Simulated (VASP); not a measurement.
# Relaxed cell of TiFe: a test of cutoff and mesh

How far does the relaxed cell of TiFe depend on cutoff and k mesh? The starting structure is a measured crystal structure from the Crystallography Open Database.

Method: Kohn-Sham DFT with plane waves and PAW; PBEsol, in VASP 6.6.1.

### Step 1. The starting structure

Symmetry: Pm-3m, No. 221, cubic system. The conventional cell has a = 2.976 Å, b = 2.976 Å, c = 2.976 Å, α = 90.00°, β = 90.00°, γ = 90.00°. Nearest to Fe lie 8 Ti at 2.58 Å. Ti has 8 Fe at 2.58 Å nearest. Farther neighbours are not listed.

### Step 2. Reference relaxation

This run starts from the cell of an earlier relaxation, which isn't shown; the restart sets up the plane waves anew.

Input file INCAR:

```
SYSTEM = TiFe
PREC = Accurate
ENCUT = 450
EDIFF = 1E-06
NELM = 100
ISMEAR = 1
SIGMA = 0.1
LREAL = .FALSE.
ALGO = Normal
GGA = PS
ISPIN = 2
MAGMOM = 3 1
LMAXMIX = 4
LORBIT = 11
LWAVE = .FALSE.
LCHARG = .FALSE.
KPAR = 2
IBRION = 2
NSW = 50
ISIF = 3
EDIFFG = -0.01
```

Input file POSCAR:

```
TiFe
1.0
    2.9120113584      0.0000000000      0.0000000000
    0.0000000000      2.9120113584      0.0000000000
    0.0000000000      0.0000000000      2.9120113584
Fe Ti
1 1
Direct
    0.0000000000      0.0000000000      0.0000000000
    0.5000000000      0.5000000000      0.5000000000
```

Input file KPOINTS:

```
Automatic mesh
0
Gamma
10 10 10
0 0 0
```

PAW data sets: Fe and Ti_sv (PBE family, release 64).

Launch:

```bash
mpirun -np 2 vasp_std
```

What it wrote:

```text
[banner, memory and clock lines left out]
running    2 mpi-ranks, on    1 nodes
 distrk:  each k-point on    1 cores,    2 groups
 distr:  one band on    1 cores,    1 groups

 POSCAR found type information on POSCAR FeTi
 POSCAR found :  2 types and       2 ions
|                                                                             |
|               ----> ADVICE to this user running VASP <----                  |
|                                                                             |
|     You enforced a specific xc type in the INCAR file but a different       |
|     [... a line on the potential file left out ...]
|     I HOPE YOU KNOW WHAT YOU ARE DOING!                                     |
|                                                                             |

 LDA part: xc-table for (Slater+PW92), standard interpolation
 POSCAR, INCAR and KPOINTS ok, starting setup
 FFT: planning ... GRIDC
 FFT: planning ... GRID_SOFT
 FFT: planning ... GRID
 WAVECAR not read
 entering main loop
       N       E                     dE             d eps       ncg     rms          rms(c)
DAV:   1     0.145696210668E+03    0.14570E+03   -0.96128E+03  3664   0.147E+03
DAV:   2    -0.713969998743E+01   -0.15284E+03   -0.14799E+03  3856   0.352E+02
DAV:   3    -0.190628723608E+02   -0.11923E+02   -0.11754E+02  5824   0.918E+01
DAV:   4    -0.195330236836E+02   -0.47015E+00   -0.46958E+00  4168   0.143E+01
DAV:   5    -0.195480517842E+02   -0.15028E-01   -0.15028E-01  4968   0.259E+00    0.205E+01
DAV:   6    -0.209627155175E+02   -0.14147E+01   -0.25079E+01  3696   0.670E+01    0.172E+01
DAV:   7    -0.192097140661E+02    0.17530E+01   -0.25460E+01  4720   0.543E+01    0.131E+01
DAV:   8    -0.182365796036E+02    0.97313E+00   -0.46811E+00  4856   0.230E+01    0.329E+00
DAV:   9    -0.182089187853E+02    0.27661E-01   -0.14057E-01  4440   0.384E+00    0.206E+00
DAV:  10    -0.182153414859E+02   -0.64227E-02   -0.14227E-01  4776   0.364E+00    0.104E+00
DAV:  11    -0.182116462765E+02    0.36952E-02   -0.15616E-02  4440   0.149E+00    0.288E-01
DAV:  12    -0.182118901842E+02   -0.24391E-03   -0.24491E-03  4528   0.577E-01    0.115E-01
DAV:  13    -0.182118319131E+02    0.58271E-04   -0.18059E-04  4944   0.156E-01    0.618E-02
DAV:  14    -0.182118132117E+02    0.18701E-04   -0.18792E-05  5016   0.412E-02    0.335E-02
DAV:  15    -0.182118081873E+02    0.50244E-05   -0.28567E-05  4664   0.539E-02    0.166E-02
DAV:  16    -0.182118086262E+02   -0.43897E-06   -0.32291E-06  2728   0.178E-02
   1 F= -.18211809E+02 E0= -.18211637E+02  d E =-.182118E+02  mag=     0.0025
 curvature:   0.00 expect dE= 0.000E+00 dE for cont linesearch  0.000E+00
 trial: gam= 0.00000 g(F)=  0.000E+00 g(S)=  0.363E-04 ort = 0.000E+00 (trialstep = 0.100E+01)
 search vector abs. value=  0.363E-04
 bond charge predicted
       N       E                     dE             d eps       ncg     rms          rms(c)
DAV:   1    -0.182124330097E+02   -0.62482E-03   -0.15024E-02  3648   0.177E+00    0.236E-01
DAV:   2    -0.182126623092E+02   -0.22930E-03   -0.72803E-03  4096   0.109E+00    0.360E-01
DAV:   3    -0.182119070872E+02    0.75522E-03   -0.55174E-03  5088   0.837E-01    0.133E-01
DAV:   4    -0.182117849115E+02    0.12218E-03   -0.38898E-04  4992   0.204E-01    0.242E-02
DAV:   5    -0.182117935034E+02   -0.85919E-05   -0.26480E-05  5336   0.303E-02    0.204E-02
DAV:   6    -0.182118007335E+02   -0.72301E-05   -0.15266E-05  5760   0.225E-02    0.127E-02
DAV:   7    -0.182118030949E+02   -0.23614E-05   -0.60038E-06  4184   0.193E-02    0.275E-03
DAV:   8    -0.182118031903E+02   -0.95379E-07   -0.73454E-07  2408   0.684E-03
   2 F= -.18211803E+02 E0= -.18211629E+02  d E =0.543595E-05  mag=     0.0007
 trial-energy change:    0.000005  1 .order    0.000003   -0.000036    0.000043
 step:   0.4584(harm=  0.4584)  dis= 0.00000  next Energy=   -18.211817 (dE=-0.833E-05)
 bond charge predicted
       N       E                     dE             d eps       ncg     rms          rms(c)
DAV:   1    -0.182120050360E+02   -0.20194E-03   -0.43993E-03  3648   0.956E-01    0.127E-01
DAV:   2    -0.182120553994E+02   -0.50363E-04   -0.20642E-03  4104   0.583E-01    0.187E-01
DAV:   3    -0.182118536699E+02    0.20173E-03   -0.15888E-03  5104   0.449E-01    0.752E-02
DAV:   4    -0.182118142329E+02    0.39437E-04   -0.12360E-04  4960   0.115E-01    0.123E-02
DAV:   5    -0.182118163338E+02   -0.21008E-05   -0.74590E-06  4832   0.168E-02    0.111E-02
DAV:   6    -0.182118179361E+02   -0.16023E-05   -0.43144E-06  4768   0.110E-02    0.648E-03
DAV:   7    -0.182118182928E+02   -0.35669E-06   -0.15562E-06  3192   0.970E-03
   3 F= -.18211818E+02 E0= -.18211644E+02  d E =-.966653E-05  mag=     0.0002
 curvature:  -0.23 expect dE=-0.998E-06 dE for cont linesearch -0.998E-06
 trial: gam= 0.00000 g(F)=  0.122E-63 g(S)=  0.435E-05 ort =-0.126E-04 (trialstep = 0.892E+00)
 search vector abs. value=  0.435E-05
 reached required accuracy - stopping structural energy minimisation
```

It took 16 s on 2 MPI ranks of Intel Xeon 6975P-C (Granite Rapids), shared host; peak memory 0.27 GiB.

The logs omit lines about the potential files and the build; timing stands in the text.

OUTCAR, selected parts (step 2):

```text
ion  position               nearest neighbor table
   1  0.000  0.000  0.000-   2 2.52   2 2.52   2 2.52   2 2.52   2 2.52   2 2.52   2 2.52   2 2.52

  LATTYP: Found a simple cubic cell.
 ALAT       =     2.9120113584

 Subroutine GETGRP returns: Found 48 space group operations
 (whereof 48 operations were pure point group operations)

The static configuration has the point symmetry O_h .

 Found     56 irreducible k-points:

   k-points           NKPTS =     56   k-points in BZ     NKDIM =     56   number of bands    NBANDS=     16

   dimension x,y,z NGX =    20 NGY =   20 NGZ =   20
   dimension x,y,z NGXF=    40 NGYF=   40 NGZF=   40

   ENCUT  =  450.0 eV  33.07 Ry    5.75 a.u.   5.04  5.04  5.04*2*pi/ulx,y,z

   NELECT =      20.0000    total number of electrons

 k-points in reciprocal lattice and weights: Automatic mesh
   0.00000000  0.00000000  0.00000000       0.001
   0.10000000  0.00000000  0.00000000       0.006
   0.20000000  0.00000000  0.00000000       0.006
   0.30000000  0.00000000  0.00000000       0.006
   0.40000000  0.00000000  0.00000000       0.006
   0.50000000  0.00000000  0.00000000       0.003
   0.10000000  0.10000000  0.00000000       0.012
   0.20000000  0.10000000  0.00000000       0.024
   0.30000000  0.10000000  0.00000000       0.024
[...]
0.50000000  0.50000000  0.40000000       0.006
   0.50000000  0.50000000  0.50000000       0.001

 average (electrostatic) potential at core
       1 -40.2222       2 -71.6738

 E-fermi :   8.8428

 spin component 1
 k-point     1 :       0.0000    0.0000    0.0000
  band No.  band energies     occupation
    ...
      6       4.8270      1.00000
      7       4.8270      1.00000
      8       7.7788      1.00000
      9       7.7788      1.00000
     10       7.7788      1.00000
     11      10.1438     -0.00000
     12      10.1438     -0.00000
     13      12.2112      0.00000
     14      12.2112      0.00000
     15      12.2112      0.00000
    ...

 k-point     2 :       0.1000    0.0000    0.0000
  band No.  band energies     occupation
    ...
      6       4.9302      1.00000
      7       4.9422      1.00000
      8       7.7633      1.00000
      9       7.7633      1.00000
     10       7.8264      1.00000
     11      10.0112     -0.00000
     12      10.1936     -0.00000
     13      11.8983      0.00000
     14      11.8983      0.00000
     15      12.1499      0.00000
    ...

 k-point     3 :       0.2000    0.0000    0.0000
  band No.  band energies     occupation
    ...
      6       5.2303      1.00000
      7       5.2333      1.00000
      8       7.7306      1.00000
      9       7.7306      1.00000
     10       7.9578      1.00000
     11       9.6318     -0.00000
     12      10.2988     -0.00000
     13      11.2019      0.00000
     14      11.2019      0.00000
     15      11.9827      0.00000
    ...

 k-point     4 :       0.3000    0.0000    0.0000
  band No.  band energies     occupation
    ...
      6       5.5355      1.00000
      7       5.6946      1.00000
      8       7.7096      1.00000
      9       7.7096      1.00000
     10       8.1367      1.00000
     11       9.0656     -0.00359
     12      10.2947     -0.00000
     13      10.4802     -0.00000
     14      10.4802     -0.00000
     15      11.7593      0.00000
    ...

 k-point     5 :       0.4000    0.0000    0.0000
  band No.  band energies     occupation
    ...
      7       6.2358      1.00000
      8       7.7152      1.00000
      9       7.7152      1.00000
     10       8.2990      1.00000
     11       8.4387      1.00000
     12       9.9532     -0.00000
     13       9.9532     -0.00000
     14       9.9934     -0.00000
     15      11.5609      0.00000
     16      13.5732      0.00000

 k-point     6 :       0.5000    0.0000    0.0000
  band No.  band energies     occupation
    ...
      7       6.5522      1.00000
      8       7.7251      1.00000
      9       7.7251      1.00000
     10       8.0889      1.00000
     11       8.3664      1.00000
     12       9.7508     -0.00000
     13       9.7577     -0.00000
     14       9.7577     -0.00000
     15      11.4797      0.00000
     16      13.3553      0.00000

  Total        0.0077568      0.0077568      0.0077568     -0.0000000     -0.0000000      0.0000000
  in kB        0.5036572      0.5036572      0.5036572     -0.0000000     -0.0000000      0.0000000
  external PRESSURE =       0.5036572 kB  Pullay stress =       0.0000000 kB

  energy-cutoff  :      450.00
  volume of cell :       24.67
      direct lattice vectors                 reciprocal lattice vectors
     2.911289707 -0.000000000  0.000000000     0.343490377  0.000000000 -0.000000000
    -0.000000000  2.911289707  0.000000000     0.000000000  0.343490377 -0.000000000
     0.000000000  0.000000000  2.911289707    -0.000000000 -0.000000000  0.343490377

 POSITION                                       TOTAL-FORCE (eV/Angst)
 -----------------------------------------------------------------------------------
      0.00000      0.00000      0.00000         0.000000      0.000000      0.000000
      1.45564      1.45564      1.45564        -0.000000      0.000000      0.000000
 -----------------------------------------------------------------------------------
    total drift:                               -0.000000      0.000000      0.000000

  FREE ENERGIE OF THE ION-ELECTRON SYSTEM (eV)
  ---------------------------------------------------
  free  energy   TOTEN  =       -18.2118182928 eV

  energy  without entropy=      -18.2112954561  energy(sigma->0) =      -18.21164401

 reached required accuracy - stopping structural energy minimisation

 total charge
# of ion       s       p       d       tot
------------------------------------------
    1        0.531   0.515   6.419   7.466
    2        2.276   6.218   1.947  10.441
--------------------------------------------------
tot          2.807   6.733   8.366  17.907

 magnetization (x)
# of ion       s       p       d       tot
------------------------------------------
    1       -0.000  -0.000   0.001   0.001
    2       -0.000  -0.000  -0.000  -0.000
--------------------------------------------------
tot         -0.000  -0.000   0.000   0.000

[... 6 further parts left out ...]
```

CONTCAR:

```
TiFe
   1.00000000000000
     2.9112897066345762   -0.0000000000000000    0.0000000000000000
    -0.0000000000000000    2.9112897066345762    0.0000000000000000
     0.0000000000000000    0.0000000000000000    2.9112897066345762
  Fe              Ti
     1     1
Direct
     0.0000000000000000    0.0000000000000000    0.0000000000000000
     0.5000000000000000    0.5000000000000000    0.5000000000000000
```

The moments of the start collapse, so the state is non-magnetic; other starts or orders were not tried. The PAW data sets were made with PBE, which is usual practice but a small mismatch for other functionals. The run keeps the 48 symmetry operations of its start, so it cannot find a distortion of lower symmetry.

The reference relaxation ends at 12.337 Å³ an atom.

### Step 3. Relaxation with a cutoff of 270 eV

Against step 2 the input has ENCUT = 270. This run starts from the cell of an earlier relaxation, which isn't shown; the restart sets up the plane waves anew.

INCAR: that of step 2 with these lines changed.

```diff
@@ -2,3 +2,3 @@
 PREC = Accurate
-ENCUT = 450
+ENCUT = 270
 EDIFF = 1E-06
```

Input file POSCAR:

```
TiFe
1.0
    2.9100963358      0.0000000000      0.0000000000
    0.0000000000      2.9100963358      0.0000000000
    0.0000000000      0.0000000000      2.9100963358
Fe Ti
1 1
Direct
    0.0000000000      0.0000000000      0.0000000000
    0.5000000000      0.5000000000      0.5000000000
```

KPOINTS is that of step 2.

Launch:

```bash
mpirun -np 2 vasp_std
```

What it wrote:

```text
[banner, memory and clock lines left out]
running    2 mpi-ranks, on    1 nodes
[...]
[... a notice as in an earlier step ...]

 LDA part: xc-table for (Slater+PW92), standard interpolation
 POSCAR, INCAR and KPOINTS ok, starting setup
[...]
entering main loop
       N       E                     dE             d eps       ncg     rms          rms(c)
DAV:   1     0.113005884450E+03    0.11301E+03   -0.71973E+03  3752   0.104E+03
DAV:   2    -0.953822005144E+01   -0.12254E+03   -0.11841E+03  3968   0.296E+02
DAV:   3    -0.192442953647E+02   -0.97061E+01   -0.96212E+01  5800   0.755E+01
DAV:   4    -0.195214696265E+02   -0.27717E+00   -0.27703E+00  4048   0.104E+01
[...]
DAV:  15    -0.181904024799E+02    0.74641E-07   -0.10006E-05  4160   0.268E-02    0.116E-02
DAV:  16    -0.181904040853E+02   -0.16054E-05   -0.69819E-06  2984   0.212E-02    0.102E-02
DAV:  17    -0.181904044135E+02   -0.32821E-06   -0.52861E-07  1824   0.531E-03
   1 F= -.18190404E+02 E0= -.18190233E+02  d E =-.181904E+02  mag=     0.0034
[...]
2 F= -.18189093E+02 E0= -.18188921E+02  d E =0.131110E-02  mag=     0.0002
 trial-energy change:    0.001311  1 .order    0.001181   -0.003582    0.005943
 step:   0.3572(harm=  0.3760)  dis= 0.00000  next Energy=   -18.191038 (dE=-0.634E-03)
[...]
N       E                     dE             d eps       ncg     rms          rms(c)
DAV:   1    -0.182167327119E+02   -0.27640E-01   -0.60210E-01  3680   0.107E+01    0.148E+00
DAV:   2    -0.182221224961E+02   -0.53898E-02   -0.28090E-01  3920   0.602E+00    0.209E+00
DAV:   3    -0.181955176554E+02    0.26605E-01   -0.22332E-01  5040   0.483E+00    0.893E-01
DAV:   4    -0.181903675793E+02    0.51501E-02   -0.17624E-02  4776   0.125E+00    0.138E-01
DAV:   5    -0.181907769330E+02   -0.40935E-03   -0.93695E-04  5480   0.206E-01    0.138E-01
DAV:   6    -0.181909775755E+02   -0.20064E-03   -0.37060E-04  5952   0.113E-01    0.692E-02
DAV:   7    -0.181910627880E+02   -0.85213E-04   -0.11933E-04  5880   0.697E-02    0.107E-02
DAV:   8    -0.181910665451E+02   -0.37571E-05   -0.19205E-05  5192   0.201E-02    0.797E-03
DAV:   9    -0.181910665611E+02   -0.15983E-07   -0.64287E-07  2328   0.504E-03
   3 F= -.18191067E+02 E0= -.18190891E+02  d E =-.662148E-03  mag=     0.0000
[...]
reached required accuracy - stopping structural energy minimisation
```

It took 6.2 s on 2 MPI ranks; peak memory 0.25 GiB; 11 s of CPU time.

From OUTCAR (step 3):

```text
  Total        0.0059148      0.0059148      0.0059148      0.0000000      0.0000000      0.0000000
  in kB        0.3867484      0.3867484      0.3867484      0.0000000      0.0000000      0.0000000
  external PRESSURE =       0.3867484 kB  Pullay stress =       0.0000000 kB

 POSITION                                       TOTAL-FORCE (eV/Angst)
 -----------------------------------------------------------------------------------
      0.00000      0.00000      0.00000        -0.000000      0.000000      0.000000
      1.45226      1.45226      1.45226         0.000000      0.000000      0.000000
 -----------------------------------------------------------------------------------
    total drift:                                0.000000      0.000000      0.000000

  FREE ENERGIE OF THE ION-ELECTRON SYSTEM (eV)
  ---------------------------------------------------
  free  energy   TOTEN  =       -18.1910665611 eV

  energy  without entropy=      -18.1905402687  energy(sigma->0) =      -18.19089113

 magnetization (x)
# of ion       s       p       d       tot
------------------------------------------
    1       -0.000  -0.000   0.000   0.000
    2       -0.000  -0.000  -0.000  -0.000
--------------------------------------------------
tot         -0.000  -0.000   0.000   0.000

[... 2 parts as in an earlier step ...]

[... 2 further parts left out ...]
[key lines of the parts left out:]
E-fermi :   8.9361
```

With a cutoff of 270 eV the cell ends at 12.252 Å³ an atom, -0.70 % from the reference.

[end of part 1 of 2]

[Lines on the potential files, build, host, timing and source positions are cut from VASP's logs without a mark.]

[Logs are printed without paths, hosts, clocks, repeated set-up lines and the standing remarks that a program may print on its own settings, such as how far it seeks lower states.]

[Hosts, paths, dates, database ids (printed as entryN), source tags and the programs' standing remarks are cut or masked in the printed files.]
